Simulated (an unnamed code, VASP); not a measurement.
**AlAs: VASP beside the unnamed code**

Wanted: the spread between two codes on one cell, functional and k mesh. The cell is taken from a series of runs on this material, whose earlier steps may have relaxed, scaled, displaced or heated it; both programs get it as it stands.

Program: the unnamed code. Level of theory: plane waves, with VASP 6.6.1 beside it; LDA. Results are calculated unless marked as measured.

### 1. Starting point

The structure is tetragonal, space group I-4m2 (No. 119). The conventional cell has a = 4.100 Å, b = 4.100 Å, c = 5.451 Å, α = 90.00°, β = 90.00°, γ = 90.00°. Al has 4 As at 2.46 Å nearest. Nearest to As lie 4 Al at 2.46 Å. Farther neighbours are not listed.

### 2. VASP: zone-centre phonons, LDA

Second derivatives magnify differences that forces hide, and they need a tight electronic threshold.

Lines of VASP's logs that name or quote its potential files are left out.

Input file INCAR:

```
SYSTEM = AlAs
PREC = Accurate
ENCUT = 500
EDIFF = 1E-08
NELM = 120
ISMEAR = 0
SIGMA = 0.01
LREAL = .FALSE.
ALGO = Normal
GGA = CA
NBANDS = 10
LORBIT = 11
LWAVE = .FALSE.
LCHARG = .FALSE.
ISIF = 2
IBRION = 8
LEPSILON = .TRUE.
LASPH = .TRUE.
GGA_COMPAT = .FALSE.
EFERMI = MIDGAP
KPAR = 2
```

Input file POSCAR:

```
AlAs
1.0
    0.0000000000      2.8988698149      2.7254874981
    2.8988698149      0.0000000000      2.7254874981
    2.8988698149      2.8988698149      0.0000000000
Al As
1 1
Direct
    0.0000000000      0.0000000000      0.0000000000
    0.7500000000      0.7500000000      0.7500000000
```

Input file KPOINTS:

```
Automatic mesh
0
Gamma
12 12 12
0 0 0
```

The projector-augmented-wave data sets are Al and As (LDA family, release 64).

The run is started by

```
$ mpirun -np 2 vasp_std
```

Numbers of over 12 decimals in the logs are rounded to 6 here.

What it wrote:

```text
[banner, memory and clock lines left out]
running    2 mpi-ranks, on    1 nodes
 distrk:  each k-point on    1 cores,    2 groups
 distr:  one band on    1 cores,    1 groups

 POSCAR found type information on POSCAR AlAs
 POSCAR found :  2 types and       2 ions
 LDA part: xc-table for (Slater(with rela. corr.)+CA(PZ))
 , standard interpolation
 POSCAR, INCAR and KPOINTS ok, starting setup
 FFT: planning ... GRIDC
 FFT: planning ... GRID_SOFT
 FFT: planning ... GRID
 WAVECAR not read
 entering main loop
       N       E                     dE             d eps       ncg     rms          rms(c)
DAV:   1     0.127664567058E+02    0.12766E+02   -0.29111E+03  3292   0.579E+02
DAV:   2    -0.986142986720E+01   -0.22628E+02   -0.21668E+02  4266   0.883E+01
DAV:   3    -0.107985005376E+02   -0.93707E+00   -0.93572E+00  4102   0.190E+01
DAV:   4    -0.108046869756E+02   -0.61864E-02   -0.61860E-02  3906   0.182E+00
DAV:   5    -0.108047601523E+02   -0.73177E-04   -0.73176E-04  3854   0.190E-01    0.332E+00
DAV:   6    -0.105506966593E+02    0.25406E+00   -0.43606E-01  3518   0.252E+00    0.187E+00
DAV:   7    -0.104960734302E+02    0.54623E-01   -0.18655E-01  3908   0.175E+00    0.663E-01
DAV:   8    -0.104923898740E+02    0.36836E-02   -0.13686E-02  3494   0.566E-01    0.944E-02
DAV:   9    -0.104923404719E+02    0.49402E-04   -0.81287E-04  3648   0.152E-01    0.440E-02
DAV:  10    -0.104923536767E+02   -0.13205E-04   -0.34803E-05  3642   0.329E-02    0.101E-02
DAV:  11    -0.104923549472E+02   -0.12705E-05   -0.27460E-06  3886   0.958E-03    0.563E-03
DAV:  12    -0.104923546347E+02    0.31250E-06   -0.14490E-06  3502   0.490E-03    0.127E-03
DAV:  13    -0.104923546373E+02   -0.26528E-08   -0.40083E-08  3800   0.133E-03
   1 F= -.10492355E+02 E0= -.10492355E+02  d E =0.000000E+00
 Linear response reoptimize wavefunctions to high precision
DAV:   1    -0.104923546353E+02    0.20290E-08   -0.61940E-09  3558   0.352E-04
DAV:   2    -0.104923546354E+02   -0.38540E-10   -0.11277E-10  1828   0.782E-05
 Linear response G [H, r] |phi>, progress :
  Direction:   1
       N       E                     dE             d eps       ncg     rms
RMM:   1    -0.421214811381E+02   -0.42121E+02    0.46616E+01  8416   0.439E+01
RMM:   2    -0.341801443245E+02    0.79413E+01   -0.35250E+00  5356   0.112E+01
RMM:   3    -0.341817143920E+02   -0.15701E-02   -0.69453E-02  5477   0.154E+00
RMM:   4    -0.341818709071E+02   -0.15652E-03   -0.17027E-03  5779   0.240E-01
RMM:   5    -0.341818414721E+02    0.29435E-04   -0.69247E-05  5709   0.414E-02
RMM:   6    -0.341818394355E+02    0.20366E-05   -0.28622E-06  5943   0.828E-03
RMM:   7    -0.341818392663E+02    0.16916E-06    0.14179E-06  5903   0.182E-03
RMM:   8    -0.341818392577E+02    0.86260E-08    0.51742E-06  6022   0.564E-04
RMM:   9    -0.341818392227E+02    0.34976E-07    0.58531E-06  4946   0.300E-04
RMM:  10    -0.341818392078E+02    0.14909E-07    0.19552E-05  3861   0.253E-04
RMM:  11    -0.341818392657E+02   -0.57881E-07    0.34849E-05  3253   0.250E-04
RMM:  12    -0.341818393181E+02   -0.52424E-07    0.30318E-05  2853   0.249E-04
RMM:  13    -0.341818393802E+02   -0.62123E-07    0.32919E-06  2342   0.248E-04
 Linear response G [H, r] |phi>, progress :
  Direction:   2
       N       E                     dE             d eps       ncg     rms
RMM:   1    -0.364084659593E+02   -0.36408E+02    0.74038E+01  8295   0.423E+01
RMM:   2    -0.301993817578E+02    0.62091E+01   -0.30157E+00  5371   0.105E+01
RMM:   3    -0.302065510258E+02   -0.71693E-02   -0.61479E-02  5479   0.145E+00
RMM:   4    -0.302067125412E+02   -0.16152E-03   -0.15679E-03  5798   0.228E-01
RMM:   5    -0.302066878421E+02    0.24699E-04   -0.65084E-05  5758   0.398E-02
RMM:   6    -0.302066861036E+02    0.17384E-05   -0.36871E-06  6009   0.800E-03
RMM:   7    -0.302066859477E+02    0.15591E-06    0.71805E-07  5971   0.176E-03
RMM:   8    -0.302066859167E+02    0.31066E-07    0.60487E-06  6021   0.542E-04
RMM:   9    -0.302066858749E+02    0.41767E-07    0.64258E-06  4938   0.282E-04
RMM:  10    -0.302066859394E+02   -0.64450E-07    0.92043E-06  3967   0.237E-04
RMM:  11    -0.302066858506E+02    0.88775E-07    0.24044E-05  3410   0.233E-04
RMM:  12    -0.302066858011E+02    0.49496E-07   -0.14725E-06  2841   0.232E-04
RMM:  13    -0.302066857898E+02    0.11289E-07    0.80024E-06  2306   0.231E-04
 Linear response G [H, r] |phi>, progress :
  Direction:   3
       N       E                     dE             d eps       ncg     rms
RMM:   1    -0.382193168482E+02   -0.38219E+02    0.75520E+01  8181   0.434E+01
RMM:   2    -0.321915868416E+02    0.60277E+01   -0.31231E+00  5325   0.107E+01
RMM:   3    -0.322026685128E+02   -0.11082E-01   -0.58407E-02  5442   0.146E+00
RMM:   4    -0.322030457910E+02   -0.37728E-03   -0.10942E-03  5755   0.227E-01
RMM:   5    -0.322030640815E+02   -0.18290E-04   -0.40084E-05  5756   0.394E-02
RMM:   6    -0.322030645794E+02   -0.49795E-06   -0.21884E-06  5915   0.788E-03
[...]
RMM:   6    -0.104935970760E+01   -0.12052E-08   -0.27861E-09  5618   0.362E-04
 change of polarisation eV/A/(eV/A) component  2 :     0.808     2.099    -0.525
 dielectric tensor                  component  2 :     3.193     9.291    -2.074
 Linear response to external field (no local field effect), progress :
  Direction:   3
[...]
RMM:  11    -0.121096810727E+01    0.35497E-06   -0.95169E-09  9325   0.419E-05    0.273E-06
 change of polarisation eV/A/(eV/A) component  2 :     0.404     2.249     0.035
 dielectric tensor                  component  2 :     1.595     9.885     0.139
 Linear response to external field, progress :
  Direction:   3
       N       E                     dE             d eps       ncg     rms          rms(c)
RMM:   1    -0.113808746592E+01   -0.11381E+01   -0.49681E+00 12784   0.320E+00
RMM:   2    -0.117172388029E+01   -0.33636E-01   -0.13598E-02  9157   0.587E-01    0.147E+00
RMM:   3    -0.112256657405E+01    0.49157E-01   -0.31708E-02  9172   0.784E-01    0.817E-01
RMM:   4    -0.115585944034E+01   -0.33293E-01   -0.33456E-02  9171   0.839E-01    0.141E-01
RMM:   5    -0.116813608558E+01   -0.12277E-01   -0.94908E-04  9317   0.184E-01    0.188E-02
RMM:   6    -0.116867510487E+01   -0.53902E-03   -0.23507E-05  9566   0.287E-02    0.108E-02
RMM:   7    -0.116905710619E+01   -0.38200E-03   -0.19240E-06  9476   0.851E-03    0.845E-04
RMM:   8    -0.116906181478E+01   -0.47086E-05   -0.33434E-08  9920   0.112E-03    0.356E-04
RMM:   9    -0.116906102372E+01    0.79106E-06    0.65019E-08  9701   0.337E-04    0.308E-05
RMM:  10    -0.116906210127E+01   -0.10776E-05    0.27866E-07  8268   0.632E-05    0.138E-05
RMM:  11    -0.116906173024E+01    0.37103E-06    0.13330E-07  5169   0.396E-05    0.276E-06
 change of polarisation eV/A/(eV/A) component  3 :     0.813     0.206     2.172
 dielectric tensor                  component  3 :     3.212     0.815     9.580
 Linear response DOF=           4
 Linear response progress:
  Degree of freedom:   1/  4
       N       E                     dE             d eps       ncg     rms          rms(c)
RMM:   1    -0.714610482226E-02   -0.71461E-02    0.12391E-03 22857   0.545E-01
RMM:   2    -0.596229547432E-02    0.11838E-02   -0.49824E-04 14772   0.136E-01    0.488E-02
RMM:   3    -0.590386669547E-02    0.58429E-04   -0.14715E-05 15892   0.246E-02    0.296E-02
RMM:   4    -0.587082148677E-02    0.33045E-04   -0.92984E-06 15548   0.198E-02    0.226E-03
RMM:   5    -0.586351542243E-02    0.73061E-05   -0.33111E-07 16351   0.294E-03    0.670E-04
RMM:   6    -0.586092526006E-02    0.25902E-05   -0.32977E-08 16331   0.840E-04    0.235E-04
RMM:   7    -0.586048837405E-02    0.43689E-06   -0.69935E-09 16405   0.233E-04    0.419E-05
RMM:   8    -0.586045521943E-02    0.33155E-07   -0.44622E-09 16678   0.420E-05    0.175E-05
RMM:   9    -0.586046469482E-02   -0.94754E-08   -0.34213E-09 16754   0.179E-05    0.256E-06
 first order change of Fermi-energy   0.15677E-04
 force on displaced ion       1 direction 1 :  -8.926   0.000  -0.000
 Born effective charge ion    1 direction 1 :   2.248   0.000   0.000
 Linear response progress:
  Degree of freedom:   2/  4
       N       E                     dE             d eps       ncg     rms          rms(c)
RMM:   1    -0.673110920909E-02   -0.67311E-02    0.50004E-04 12959   0.520E-01
RMM:   2    -0.574246304718E-02    0.98865E-03   -0.45966E-04  8660   0.132E-01    0.474E-02
RMM:   3    -0.566575717304E-02    0.76706E-04   -0.11114E-05  9242   0.236E-02    0.290E-02
RMM:   4    -0.560595176420E-02    0.59805E-04   -0.78466E-06  9056   0.196E-02    0.180E-03
RMM:   5    -0.559975621334E-02    0.61956E-05   -0.17547E-07  9525   0.240E-03    0.730E-04
RMM:   6    -0.559681957665E-02    0.29366E-05   -0.24456E-08  9456   0.809E-04    0.195E-04
RMM:   7    -0.559656339071E-02    0.25619E-06   -0.29167E-09  9582   0.174E-04    0.369E-05
RMM:   8    -0.559662400497E-02   -0.60614E-07   -0.21965E-09  9707   0.373E-05    0.119E-05
RMM:   9    -0.559661967631E-02    0.43287E-08   -0.18466E-09  9885   0.146E-05    0.246E-06
 first order change of Fermi-energy   0.12807E-03
 force on displaced ion       1 direction 3 :   0.000   0.000  -8.623
 Born effective charge ion    1 direction 3 :   0.000   0.000   1.971
 Linear response progress:
  Degree of freedom:   3/  4
       N       E                     dE             d eps       ncg     rms          rms(c)
RMM:   1    -0.461253500131E-01   -0.46125E-01    0.86876E-02 22186   0.118E+00
RMM:   2    -0.461555613694E-01   -0.30211E-04   -0.92284E-04 15304   0.202E-01    0.882E-02
RMM:   3    -0.462961106947E-01   -0.14055E-03   -0.77962E-05 15744   0.446E-02    0.497E-02
RMM:   4    -0.466595564765E-01   -0.36345E-03   -0.65649E-05 15448   0.393E-02    0.633E-03
RMM:   5    -0.466518933301E-01    0.76631E-05   -0.19004E-06 16235   0.787E-03    0.217E-03
RMM:   6    -0.466467123128E-01    0.51810E-05   -0.38119E-09 16714   0.114E-03    0.123E-03
RMM:   7    -0.466439488841E-01    0.27634E-05    0.21518E-08 16545   0.378E-04    0.166E-04
RMM:   8    -0.466439287811E-01    0.20103E-07    0.24836E-08 16946   0.886E-05    0.181E-05
RMM:   9    -0.466439375511E-01   -0.87699E-08    0.25912E-08 17024   0.289E-05    0.333E-06
 first order change of Fermi-energy   0.50986E-04
 force on displaced ion       2 direction 1 :  -8.923   0.000   0.000
 Born effective charge ion    2 direction 1 :  -2.255   0.000   0.000
 Linear response progress:
  Degree of freedom:   4/  4
       N       E                     dE             d eps       ncg     rms          rms(c)
RMM:   1    -0.458092186949E-01   -0.45809E-01    0.81372E-02 12828   0.117E+00
RMM:   2    -0.458707771893E-01   -0.61558E-04   -0.85425E-04  8952   0.195E-01    0.825E-02
RMM:   3    -0.459987849633E-01   -0.12801E-03   -0.60344E-05  9231   0.408E-02    0.469E-02
RMM:   4    -0.463319478507E-01   -0.33316E-03   -0.50960E-05  9071   0.359E-02    0.571E-03
RMM:   5    -0.463246591241E-01    0.72887E-05   -0.13791E-06  9464   0.664E-03    0.195E-03
RMM:   6    -0.463197271063E-01    0.49320E-05   -0.31573E-08  9703   0.989E-04    0.110E-03
RMM:   7    -0.463170163097E-01    0.27108E-05   -0.84461E-09  9705   0.348E-04    0.137E-04
RMM:   8    -0.463168900064E-01    0.12630E-06   -0.55770E-09  9880   0.830E-05    0.299E-05
RMM:   9    -0.463169404948E-01   -0.50488E-07   -0.55127E-09  9995   0.255E-05    0.240E-06
RMM:  10    -0.463169562493E-01   -0.15755E-07   -0.54763E-09 10283   0.136E-05    0.107E-06
RMM:  11    -0.463169558096E-01    0.43979E-09   -0.81099E-09  7002   0.112E-05    0.356E-07
 first order change of Fermi-energy   0.44900E-03
 force on displaced ion       2 direction 3 :   0.000   0.000  -8.622
 Born effective charge ion    2 direction 3 :   0.000   0.000  -1.980
 Born effective charges drift removed
 Linear response finished
```

From OUTCAR (step 2):

```text
ion  position               nearest neighbor table
   1  0.000  0.000  0.000-   2 2.46   2 2.46   2 2.46   2 2.46
   2  0.750  0.750  0.750-   1 2.46   1 2.46   1 2.46   1 2.46

  LATTYP: Found a body centered tetragonal cell.
 ALAT       =     4.0996210078
 C/A-ratio  =     1.3296290037

 Subroutine GETGRP returns: Found  8 space group operations
 (whereof  8 operations were pure point group operations)

The static configuration has the point symmetry D_2d.

 Found    163 irreducible k-points:

   k-points           NKPTS =    163   k-points in BZ     NKDIM =    163   number of bands    NBANDS=     10

   dimension x,y,z NGX =    30 NGY =   30 NGZ =   30
   dimension x,y,z NGXF=    60 NGYF=   60 NGZF=   60

   ENCUT  =  500.0 eV  36.75 Ry    6.06 a.u.   7.25  7.25  7.47*2*pi/ulx,y,z

   NELECT =       8.0000    total number of electrons

 k-points in reciprocal lattice and weights: Automatic mesh
   0.00000000  0.00000000  0.00000000       0.001
   0.08333333  0.00000000  0.00000000       0.005
   0.16666667  0.00000000  0.00000000       0.005
   0.25000000  0.00000000  0.00000000       0.005
   0.33333333  0.00000000  0.00000000       0.005
   0.41666667  0.00000000  0.00000000       0.005
   0.50000000  0.00000000  0.00000000       0.002
   0.08333333  0.08333333  0.00000000       0.001
   0.16666667  0.08333333  0.00000000       0.005
[...]
-0.33333333  0.16666667  0.50000000       0.002
  -0.25000000  0.25000000  0.50000000       0.001

 average (electrostatic) potential at core
       1 -74.4887       2 -53.0928

  Total       -0.7760161     -0.7760161      0.0836045      0.0000000      0.0000000     -0.0000000
  in kB      -27.1424925    -27.1424925      2.9242121      0.0000000      0.0000000     -0.0000000
  external PRESSURE =     -17.1202576 kB  Pullay stress =       0.0000000 kB

  energy-cutoff  :      500.00
  volume of cell :       45.81
      direct lattice vectors                 reciprocal lattice vectors
     0.000000000  2.898869815  2.725487498    -0.172481012  0.172481012  0.183453419
     2.898869815  0.000000000  2.725487498     0.172481012 -0.172481012  0.183453419
     2.898869815  2.898869815  0.000000000     0.172481012  0.172481012 -0.183453419

 POSITION                                       TOTAL-FORCE (eV/Angst)
 -----------------------------------------------------------------------------------
      0.00000      0.00000      0.00000         0.000000      0.000000      0.000000
      4.34830      4.34830      4.08823        -0.000000     -0.000000     -0.000000
 -----------------------------------------------------------------------------------
    total drift:                                0.000000      0.000000      0.000000

 MACROSCOPIC STATIC DIELECTRIC TENSOR (including local field effects in DFT)
 ------------------------------------------------------
           9.885475     0.000000    -0.000000
           0.000000     9.885475    -0.000000
          -0.000000    -0.000000     9.579521
 ------------------------------------------------------

 PIEZOELECTRIC TENSOR (including local field effects)  for field in x, y, z        (C/m^2)
          XX          YY          ZZ          XY          YZ          ZX
  --------------------------------------------------------------------------------
  x    -0.00000    -0.00000     0.00000     0.00000     0.65357     0.00000
  y    -0.00000    -0.00000     0.00000     0.00000     0.00000     0.65357
  z     0.00000     0.00000     0.00000     0.69212     0.00000     0.00000

 BORN EFFECTIVE CHARGES (including local field effects) (in |e|, cummulative output)
 ---------------------------------------------------------------------------------
 ion    1
    1     2.25219     0.00000     0.00000
    2     0.00000     2.25219     0.00000
    3     0.00000     0.00000     1.97522
 ion    2
    1    -2.25219     0.00000     0.00000
    2     0.00000    -2.25219    -0.00000
    3     0.00000     0.00000    -1.97522

 Eigenvectors and eigenvalues of the dynamical matrix
 ----------------------------------------------------

   1 f  =   10.486298 THz    65.887354 2PiTHz  349.785254 cm-1    43.367825 meV
             X         Y         Z           dx          dy          dz
      0.000000  0.000000  0.000000     0.000000    0.857493    0.000000
      4.348305  4.348305  4.088231     0.000000   -0.514496    0.000000

   2 f  =   10.486298 THz    65.887354 2PiTHz  349.785254 cm-1    43.367825 meV
             X         Y         Z           dx          dy          dz
      0.000000  0.000000  0.000000     0.857493    0.000000    0.000000
      4.348305  4.348305  4.088231    -0.514496    0.000000    0.000000

   3 f  =   10.307106 THz    64.761460 2PiTHz  343.808064 cm-1    42.626748 meV
             X         Y         Z           dx          dy          dz
      0.000000  0.000000  0.000000     0.000000    0.000000    0.857471
      4.348305  4.348305  4.088231     0.000000    0.000000   -0.514533

   4 f/i=    0.000318 THz     0.001998 2PiTHz    0.010608 cm-1     0.001315 meV
             X         Y         Z           dx          dy          dz
      0.000000  0.000000  0.000000     0.000000    0.000000   -0.514533
      4.348305  4.348305  4.088231     0.000000    0.000000   -0.857471

   5 f/i=    0.000772 THz     0.004849 2PiTHz    0.025745 cm-1     0.003192 meV
             X         Y         Z           dx          dy          dz
      0.000000  0.000000  0.000000     0.000000   -0.514496    0.000000
      4.348305  4.348305  4.088231     0.000000   -0.857493    0.000000

   6 f/i=    0.000772 THz     0.004849 2PiTHz    0.025745 cm-1     0.003192 meV
             X         Y         Z           dx          dy          dz
      0.000000  0.000000  0.000000    -0.514496    0.000000    0.000000
      4.348305  4.348305  4.088231    -0.857493    0.000000    0.000000

 MACROSCOPIC STATIC DIELECTRIC TENSOR IONIC CONTRIBUTION
 ------------------------------------------------------
           2.245198     0.000000     0.000000
           0.000000     2.245198     0.000000
           0.000000     0.000000     1.787419
 ------------------------------------------------------

 ELASTIC MODULI CONTR FROM IONIC RELAXATION (kBar)
 Direction    XX          YY          ZZ          XY          YZ          ZX
 --------------------------------------------------------------------------------
 XX           0.0000      0.0000      0.0000      0.0000      0.0000      0.0000
 YY           0.0000      0.0000      0.0000      0.0000      0.0000      0.0000
 ZZ           0.0000      0.0000      0.0000      0.0000      0.0000      0.0000
 XY           0.0000      0.0000      0.0000   -210.6718      0.0000      0.0000
 YZ           0.0000      0.0000      0.0000      0.0000   -190.3401      0.0000
 ZX           0.0000      0.0000      0.0000      0.0000      0.0000   -177.3814
 --------------------------------------------------------------------------------

 PIEZOELECTRIC TENSOR IONIC CONTR  for field in x, y, z        (C/m^2)
          XX          YY          ZZ          XY          YZ          ZX
  --------------------------------------------------------------------------------
  x     0.00000     0.00000     0.00000     0.00000    -0.61513     0.00000
  y     0.00000     0.00000     0.00000    -0.00000     0.00000    -0.59382
  z     0.00000     0.00000     0.00000    -0.57742     0.00000     0.00000
```

The dielectric response converges more slowly with the mesh than energies do, so tensor and charges may still move on a finer one.

(Part 1 of 2 ends here.)

[Lines on the potential files, build, host, timing and source positions are cut from VASP's logs without a mark.]

[Logs are printed without paths, hosts, clocks, repeated set-up lines and the standing remarks that a program may print on its own settings, such as how far it seeks lower states.]

[Hosts, paths, dates, database ids (printed as entryN), source tags and the programs' standing remarks are cut or masked in the printed files.]

[VASP runs that did not converge can be left out without a line of their own.]
